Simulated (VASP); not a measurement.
NdAs3:

```
Nd As
1.0
    -2.09440    2.09440    5.03850
     2.09440   -2.09440    5.03850
     2.09440    2.09440   -5.03850
Nd As
1 3
Direct
  0.00000 0.00000 0.00000
  0.50000 0.50000 0.00000
  0.25000 0.75000 0.50000
  0.75000 0.25000 0.50000
```

The cell comes from a database or a generator and needn't be the stable form of this composition.

Base run:

| Quantity | Value |
| --- | --- |
| Program | VASP 6.6.1 |
| Functional | PBE |
| Potentials or basis | VASP PAW PBE potentials, release 64 (Nd, As) |
| Cutoff | 500 eV |
| k mesh | 9 × 9 × 9 |
| Occupations | gaussian, width 0.1 eV |
| Spin | collinear spin, ferromagnetic start |
| Starting moments | [3.0, 0.0, 0.0, 0.0] μB |

Its results: band gap on the k mesh none (metal or under the smearing width); pressure -2.4 GPa; net moment 3.21 μB per cell; site moments Nd +2.95; As -0.04, +0.00 μB.

Problem. The run is repeated on the same cell with these changes: functional from PBE to PBEsol; further incar settings from ALGO = Normal; EDIFF = 1e-07; NBANDS = 26 to ALGO = Normal; EDIFF = 1e-06. What comes out?

Solution. Band gap on the k mesh none (metal or under the smearing width); pressure -5.6 GPa; net moment 3.17 μB per cell; site moments Nd +2.93; As -0.03, -0.00 μB.

Caveats: the magnetic or orbital state may not be the lowest; spin-orbit coupling is left out, which moves the levels of the heavy elements; without U or exact exchange the f levels are misplaced, which can shift volumes; the PAW data sets were made with another functional, which shifts forces and pressure a little (some runs).

Not every run made on this cell is shown here.

Wall times with 4 atoms in the input: PBEsol single point, 8.9 min; PBE single point, 14 min. They ran on one MPI rank of Intel Xeon 6975P-C (Granite Rapids). Launch command: `mpirun -np 1 vasp_std > vasp.out`. Each time covers all that its run computed. The hosts were shared with other jobs.
